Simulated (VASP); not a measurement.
# TaO3 (Pm-3m) in VASP: single point with r2SCAN

Aim: the single point of TaO3 with r2SCAN.

Everything below comes from runs of VASP 6.6.1. Logs are shortened: lines on timing, memory, paths and dates and some standing lists are left out, and cuts for length are marked.

### Step 1. The cell of the first run

It takes space group Pm-3m (No. 221, cubic). The conventional cell has a = 3.960 Å, b = 3.960 Å, c = 3.960 Å, α = 90.00°, β = 90.00°, γ = 90.00°. Ta (site symmetry m-3m) has 6 O at 1.98 Å within 2.6 Å. O (site symmetry 4/mmm) has 2 Ta at 1.98 Å within 2.6 Å.

### Step 2. Single point, r2SCAN, collinear spin, ferromagnetic start

File POSCAR:

```
TaO3
1.0
    3.9603443700      0.0000000000      0.0000000000
    0.0000000000      3.9603443700      0.0000000000
    0.0000000000      0.0000000000      3.9603443700
Ta O
1 3
Direct
    0.5000000000      0.5000000000      0.5000000000
    0.0000000000      0.5000000000      0.5000000000
    0.5000000000      0.5000000000      0.0000000000
    0.5000000000      0.0000000000      0.5000000000
```

File INCAR.step1:

```
SYSTEM = TaO3
PREC = Accurate
ENCUT = 520
ISMEAR = 0
SIGMA = 0.1
LREAL = .FALSE.
LASPH = .TRUE.
NELM = 150
ISPIN = 2
MAGMOM = 0 0.39 0.39 0.39
LMAXMIX = 4
NBANDS = 26
GGA = PE
ALGO = Normal
EDIFF = 1E-4
LWAVE = .TRUE.
LCHARG = .FALSE.
```

File INCAR.step2:

```
SYSTEM = TaO3
PREC = Accurate
ENCUT = 520
EDIFF = 1E-7
ISMEAR = 0
SIGMA = 0.1
LREAL = .FALSE.
LASPH = .TRUE.
NELM = 150
ALGO = Normal
ISIF = 2
LWAVE = .FALSE.
LCHARG = .FALSE.
ISPIN = 2
MAGMOM = 0 0.39 0.39 0.39
LORBIT = 11
LMAXMIX = 4
METAGGA = R2SCAN
LMIXTAU = .TRUE.
NBANDS = 26
ISTART = 1
```

File KPOINTS:

```
regular mesh
0
G
  10 10 10
  0 0 0
```

Potentials or basis: VASP PAW PBE potentials, release 64 (Ta_pv, O).

On the command line:

```console
cat potpaw_PBE.64/Ta_pv/POTCAR potpaw_PBE.64/O/POTCAR > POTCAR
cp INCAR.step1 INCAR
mpirun -np 1 vasp_std > vasp.out
cp INCAR.step2 INCAR
mpirun -np 1 vasp_std > vasp.out
```

OUTCAR:

```text
SYSTEM = TaO3
   PREC = Accurate
   ENCUT = 520
   EDIFF = 1E-7
   ISMEAR = 0
   LREAL = .FALSE.
   LASPH = .TRUE.
   NELM = 150
   ISIF = 2
   ISPIN = 2
   LORBIT = 11
   METAGGA = R2SCAN
   ISTART = 1

 ion  position               nearest neighbor table
   1  0.500  0.500  0.500-   2 1.98   3 1.98   4 1.98   3 1.98   4 1.98   2 1.98
   2  0.000  0.500  0.500-   1 1.98   1 1.98
   3  0.500  0.500  0.000-   1 1.98   1 1.98
   4  0.500  0.000  0.500-   1 1.98   1 1.98

  LATTYP: Found a simple cubic cell.
 ALAT       =     3.9603443700

  Lattice vectors:

 A1 = (   3.9603443700,   0.0000000000,   0.0000000000)
 A2 = (   0.0000000000,   3.9603443700,   0.0000000000)
 A3 = (   0.0000000000,   0.0000000000,   3.9603443700)

Analysis of symmetry for initial positions (statically):
=====================================================================
 Subroutine PRICEL returns:
 Original cell was already a primitive cell.

 Routine SETGRP: Setting up the symmetry group for a
 simple cubic supercell.

 Subroutine GETGRP returns: Found 48 space group operations
 (whereof 48 operations were pure point group operations)
 out of a pool of 48 trial point group operations.

The static configuration has the point symmetry O_h .

Analysis of symmetry for dynamics (positions and initial velocities):
=====================================================================
 Subroutine PRICEL returns:
 Original cell was already a primitive cell.

 Routine SETGRP: Setting up the symmetry group for a
 simple cubic supercell.

 Subroutine GETGRP returns: Found 48 space group operations
 (whereof 48 operations were pure point group operations)
 out of a pool of 48 trial point group operations.

The dynamic configuration has the point symmetry O_h .

Analysis of structural, dynamic, and magnetic symmetry:
=====================================================================
 Subroutine PRICEL returns:
 Original cell was already a primitive cell.

 Routine SETGRP: Setting up the symmetry group for a
 simple cubic supercell.

 Subroutine GETGRP returns: Found 48 space group operations
 (whereof 48 operations were pure point group operations)
 out of a pool of 48 trial point group operations.

The overall configuration has the point symmetry O_h .

 Subroutine INISYM returns: Found 48 space group operations
 (whereof 48 operations are pure point group operations),
 and found     1 'primitive' translations

----------------------------------------------------------------------------------------

                                     Primitive cell

  volume of cell :      62.1153

  direct lattice vectors                    reciprocal lattice vectors
     3.960344370  0.000000000  0.000000000     0.252503294  0.000000000  0.000000000
     0.000000000  3.960344370  0.000000000     0.000000000  0.252503294  0.000000000
     0.000000000  0.000000000  3.960344370     0.000000000  0.000000000  0.252503294

  length of vectors
     3.960344370  3.960344370  3.960344370     0.252503294  0.252503294  0.252503294

  position of ions in fractional coordinates (direct lattice)
     0.500000000  0.500000000  0.500000000
     0.000000000  0.500000000  0.500000000
     0.500000000  0.500000000  0.000000000
     0.500000000  0.000000000  0.500000000

  ion indices of the primitive-cell ions
   primitive index   ion index
                 1           1
                 2           2
                 3           3
                 4           4

----------------------------------------------------------------------------------------

 KPOINTS: regular mesh

Automatic generation of k-mesh.
 Grid dimensions read from file:
 generate k-points for:   10   10   10

 Generating k-lattice:

  Cartesian coordinates                     Fractional coordinates (reciprocal lattice)
     0.025250329  0.000000000  0.000000000     0.100000000  0.000000000  0.000000000
     0.000000000  0.025250329  0.000000000     0.000000000  0.100000000  0.000000000
     0.000000000  0.000000000  0.025250329     0.000000000  0.000000000  0.100000000

  Length of vectors
     0.025250329  0.025250329  0.025250329

  Shift w.r.t. Gamma in fractional coordinates (k-lattice)
     0.000000000  0.000000000  0.000000000

 Subroutine IBZKPT returns following result:
 ===========================================

 Found     56 irreducible k-points:

 Following reciprocal coordinates:
            Coordinates               Weight
  0.000000  0.000000  0.000000      1.000000
  0.100000  0.000000  0.000000      6.000000
  0.200000  0.000000  0.000000      6.000000
  0.300000  0.000000  0.000000      6.000000
  0.400000  0.000000  0.000000      6.000000
  0.500000  0.000000  0.000000      3.000000
[... 16 lines left out ...]
  0.200000  0.100000  0.100000     24.000000
  0.300000  0.100000  0.100000     24.000000
 [... further k-points ...]
   k-points           NKPTS =     56   k-points in BZ     NKDIM =     56   number of bands    NBANDS=     26
   number of dos      NEDOS =    301   number of ions     NIONS =      4
   total plane-waves  NPLWV =  27000
   dimension x,y,z NGX =    30 NGY =   30 NGZ =   30
   dimension x,y,z NGXF=    60 NGYF=   60 NGZF=   60
   ions per type =               1   3
   NGX,Y,Z   is equivalent  to a cutoff of  12.59, 12.59, 12.59 a.u.
   NGXF,Y,Z  is equivalent  to a cutoff of  25.19, 25.19, 25.19 a.u.
 SYSTEM =  TaO3
   PREC   = accura    normal or accurate (medium, high low for compatibility)
   ISTART =      1    job   : 0-new  1-cont  2-samecut
   ICHARG =      0    charge: 1-file 2-atom 10-const
   ISPIN  =      2    spin polarized calculation?
   LNONCOLLINEAR =      F non collinear calculations
   LSORBIT =      F    spin-orbit coupling
   LASPH  =      T    aspherical Exc in radial PAW
   ENCUT  =  520.0 eV  38.22 Ry    6.18 a.u.   7.36  7.36  7.36*2*pi/ulx,y,z
   NELM   =    150;   NELMIN=  2; NELMDL=  0     # of ELM steps
   EDIFF  = 0.1E-06   stopping-criterion for ELM
   LREAL  =      F    real-space projection
   EDIFFG = 0.1E-05   stopping-criterion for IOM
   NSW    =      0    number of steps for IOM
   IBRION =     -1    ionic relax: 0-MD 1-quasi-New 2-CG
   NFREE  =      0    steps in history (QN), initial steepest desc. (CG)
   ISIF   =      2    stress and relaxation
   ISYM   =      2    0-nonsym 1-usesym 2-fastsym
   POTIM  = 0.5000    time-step for ionic-motion
   TEBEG  =    0.0;   TEEND  =   0.0 temperature during run
   PSTRESS=    0.0 pullay stress
   NELECT =      29.0000    total number of electrons
   NUPDOWN=      -1.0000    fix difference up-down
   EMIN   =  10.00;   EMAX   =-10.00  energy-range for DOS
   EFERMI =   0.00;   METHOD = LEGACY
   ISMEAR =     0;   SIGMA  =   0.10  broadening in eV -4-tet -1-fermi 0-gaus
   EFERMI_NEDOS =   21; number of points for ismear=-14 and -15
   IALGO  =     38    algorithm
   IMIX   =      4    mixing-type and parameters
     AMIX     =   0.40;   BMIX     =  1.00
     AMIX_MAG =   1.60;   BMIX_MAG =  1.00
  volume/ion in A,a.u.               =      15.53       104.79
  Fermi-wavevector in a.u.,A,eV,Ry     =   1.270012  2.399975 21.945257  1.612931
  Thomas-Fermi vector in A             =   2.403022
   LORBIT       =     11    0 simple, 1 ext, 2 COOP (PROOUT), +10 PAW based schemes
   METAGGA = R2SCAN    functional components
   LHFCALC =     F    Hartree Fock is set to
   AEXX    =    0.0000 exact exchange contribution
   IVDW    =     0    specifies the selected vdW correction
   LEPSILON=     F    determine dielectric tensor
   LRPA    =     F    only Hartree local field effects (RPA)
 spin polarized calculation
 Gauss-broadening in eV      SIGMA  =   0.10
  energy-cutoff  :      520.00
  volume of cell :       62.12
 maximum number of plane-waves:      1743
 NGX is ok and might be reduce to    30
   NGX = 15   NGY = 15   NGZ = 15

 number of electron      28.9999984 magnetization       0.9999989

 Free energy of the ion-electron system (eV)
  ---------------------------------------------------
  ext. energy  EPLUGINS =         0.00000000
  ---------------------------------------------------
  free energy    TOTEN  =       -76.11138000 eV

  energy without entropy =      -76.09983810  energy(sigma->0) =      -76.10560905

 E-fermi :  -1.1440     XC(G=0):  -9.7180

 val. band max:       -1.1787174762   @ k =   0.5000   0.5000   0.2000
 cond. band min:      -1.1358117785   @ k =   0.3000   0.2000   0.0000
 fundamental gap:      0.0429056976
 Fermi energy:        -1.1439827533

 spin component 1

 k-point     1 :       0.0000    0.0000    0.0000
  band No.  band energies     occupation
      1     -36.1190      1.00000
      2     -36.1189      1.00000
      3     -36.1189      1.00000
      4     -20.0400      1.00000
      5     -19.4119      1.00000
      6     -19.4118      1.00000
[... 18 lines left out ...]
     25      15.7786      0.00000
     26      15.7786      0.00000

 k-point     2 :       0.1000    0.0000    0.0000
  band No.  band energies     occupation
      1     -36.1300      1.00000
      2     -36.1186      1.00000
      3     -36.1185      1.00000
      4     -19.9978      1.00000
      5     -19.4103      1.00000
      6     -19.3512      1.00000
[... 18 lines left out ...]
     25      13.9623      0.00000
     26      15.7696      0.00000

 k-point     3 :       0.2000    0.0000    0.0000
  band No.  band energies     occupation
      1     -36.1589      1.00000
      2     -36.1177      1.00000
      3     -36.1176      1.00000
      4     -19.9161      1.00000
      5     -19.4065      1.00000
      6     -19.1543      1.00000
[... 572 lines left out ...]
 k-point    23 :       0.2000    0.1000    0.1000
  band No.  band energies     occupation
      1     -36.1582      1.00000
      2     -36.1285      1.00000
      3     -36.1283      1.00000
      4     -19.8056      1.00000
      5     -19.3210      1.00000
      6     -19.1426      1.00000
[... 18 lines left out ...]
     25      13.8538      0.00000
     26      16.1480      0.00000

 k-point    24 :       0.3000    0.1000    0.1000
  band No.  band energies     occupation
      1     -36.1936      1.00000
      2     -36.1273      1.00000
      3     -36.1272      1.00000
      4     -19.7378      1.00000
      5     -19.3166      1.00000
      6     -18.8404      1.00000
[... 18 lines left out ...]
     25      14.2801      0.00000
     26      16.0358      0.00000

 [... further k-points ...]

 spin component 2

 k-point     1 :       0.0000    0.0000    0.0000
  band No.  band energies     occupation
      1     -36.2261      1.00000
      2     -36.2261      1.00000
      3     -36.2261      1.00000
      4     -19.3403      1.00000
      5     -18.6669      1.00000
      6     -18.6669      1.00000
[... 18 lines left out ...]
     25      13.8773      0.00000
     26      16.0281      0.00000

 k-point     2 :       0.1000    0.0000    0.0000
  band No.  band energies     occupation
      1     -36.2363      1.00000
      2     -36.2258      1.00000
      3     -36.2257      1.00000
      4     -19.2963      1.00000
      5     -18.6651      1.00000
      6     -18.6046      1.00000
[... 18 lines left out ...]
     25      13.9737      0.00000
     26      16.0074      0.00000

 k-point     3 :       0.2000    0.0000    0.0000
  band No.  band energies     occupation
      1     -36.2627      1.00000
      2     -36.2249      1.00000
      3     -36.2248      1.00000
      4     -19.2094      1.00000
      5     -18.6610      1.00000
      6     -18.4021      1.00000
[... 572 lines left out ...]
 k-point    23 :       0.2000    0.1000    0.1000
  band No.  band energies     occupation
      1     -36.2620      1.00000
      2     -36.2347      1.00000
      3     -36.2346      1.00000
      4     -19.0950      1.00000
      5     -18.5729      1.00000
      6     -18.3895      1.00000
[... 18 lines left out ...]
     25      13.9394      0.00000
     26      16.2171      0.00000

 k-point    24 :       0.3000    0.1000    0.1000
  band No.  band energies     occupation
      1     -36.2944      1.00000
      2     -36.2336      1.00000
      3     -36.2335      1.00000
      4     -19.0215      1.00000
      5     -18.5680      1.00000
      6     -18.0760      1.00000
[... 18 lines left out ...]
     25      14.3704      0.00000
     26      16.0741      0.00000

 [... further k-points ...]
[... 5 lines left out ...]
  --------------------------------------------------------------------------------------
  -------------------------------------------------------------------------------------
  Total       -1.5930519     -1.5930519     -1.5930519      0.0000000     -0.0000000      0.0000000
  in kB      -41.0905227    -41.0905227    -41.0905227      0.0000000     -0.0000000      0.0000000
  external PRESSURE =     -41.0905227 kB  Pullay stress =       0.0000000 kB

 VOLUME and BASIS-vectors are now :
 -----------------------------------------------------------------------------
  energy-cutoff  :      520.00
  volume of cell :       62.12
      direct lattice vectors                 reciprocal lattice vectors
     3.960344370  0.000000000  0.000000000     0.252503294  0.000000000  0.000000000
     0.000000000  3.960344370  0.000000000     0.000000000  0.252503294  0.000000000
     0.000000000  0.000000000  3.960344370     0.000000000  0.000000000  0.252503294

 POSITION                                       TOTAL-FORCE (eV/Angst)
 -----------------------------------------------------------------------------------
      1.98017      1.98017      1.98017         0.000000      0.000000      0.000000
      0.00000      1.98017      1.98017         0.000000      0.000000      0.000000
      1.98017      1.98017      0.00000         0.000000      0.000000      0.000000
      1.98017      0.00000      1.98017         0.000000      0.000000      0.000000
 -----------------------------------------------------------------------------------
    total drift:                                0.000000      0.000000     -0.000000

  FREE ENERGIE OF THE ION-ELECTRON SYSTEM (eV)
  ---------------------------------------------------
  free  energy   TOTEN  =       -76.1113799994 eV

  energy  without entropy=      -76.0998380986  energy(sigma->0) =      -76.10560905

 total charge

# of ion       s       p       d       tot
------------------------------------------
    1        0.360   6.361   2.000   8.721
    2        1.582   3.450   0.000   5.031
    3        1.582   3.450   0.000   5.031
    4        1.582   3.450   0.000   5.031
--------------------------------------------------
tot          5.105  16.710   2.000  23.815

 magnetization (x)

# of ion       s       p       d       tot
------------------------------------------
    1       -0.006  -0.009  -0.128  -0.143
    2        0.006   0.329   0.000   0.335
    3        0.006   0.329   0.000   0.335
    4        0.006   0.329   0.000   0.335
--------------------------------------------------
tot          0.012   0.977  -0.128   0.861
```

It took 6.7 min on 1 thread of Intel Xeon Platinum 8488C (Sapphire Rapids), shared host; peak memory 0.28 GiB.

Results:

- Free energy: -76.1114 eV
- Pressure: -4.1 GPa
- Band gap on the k mesh: zero (filled and empty bands overlap)
- Net moment: 1.00 μB per cell
- Site moments: Ta -0.14; O +0.34 μB
- Valence electrons inside the program's atomic spheres: Ta 8.72; O 5.03

Caveat: the cell stands under tension; the PAW data sets were made with another functional, which shifts forces and pressure a little; spin-orbit coupling is left out, which moves the levels of the heavy elements.

The gap in the log of VASP goes by the Fermi energy; the results here count the filled bands.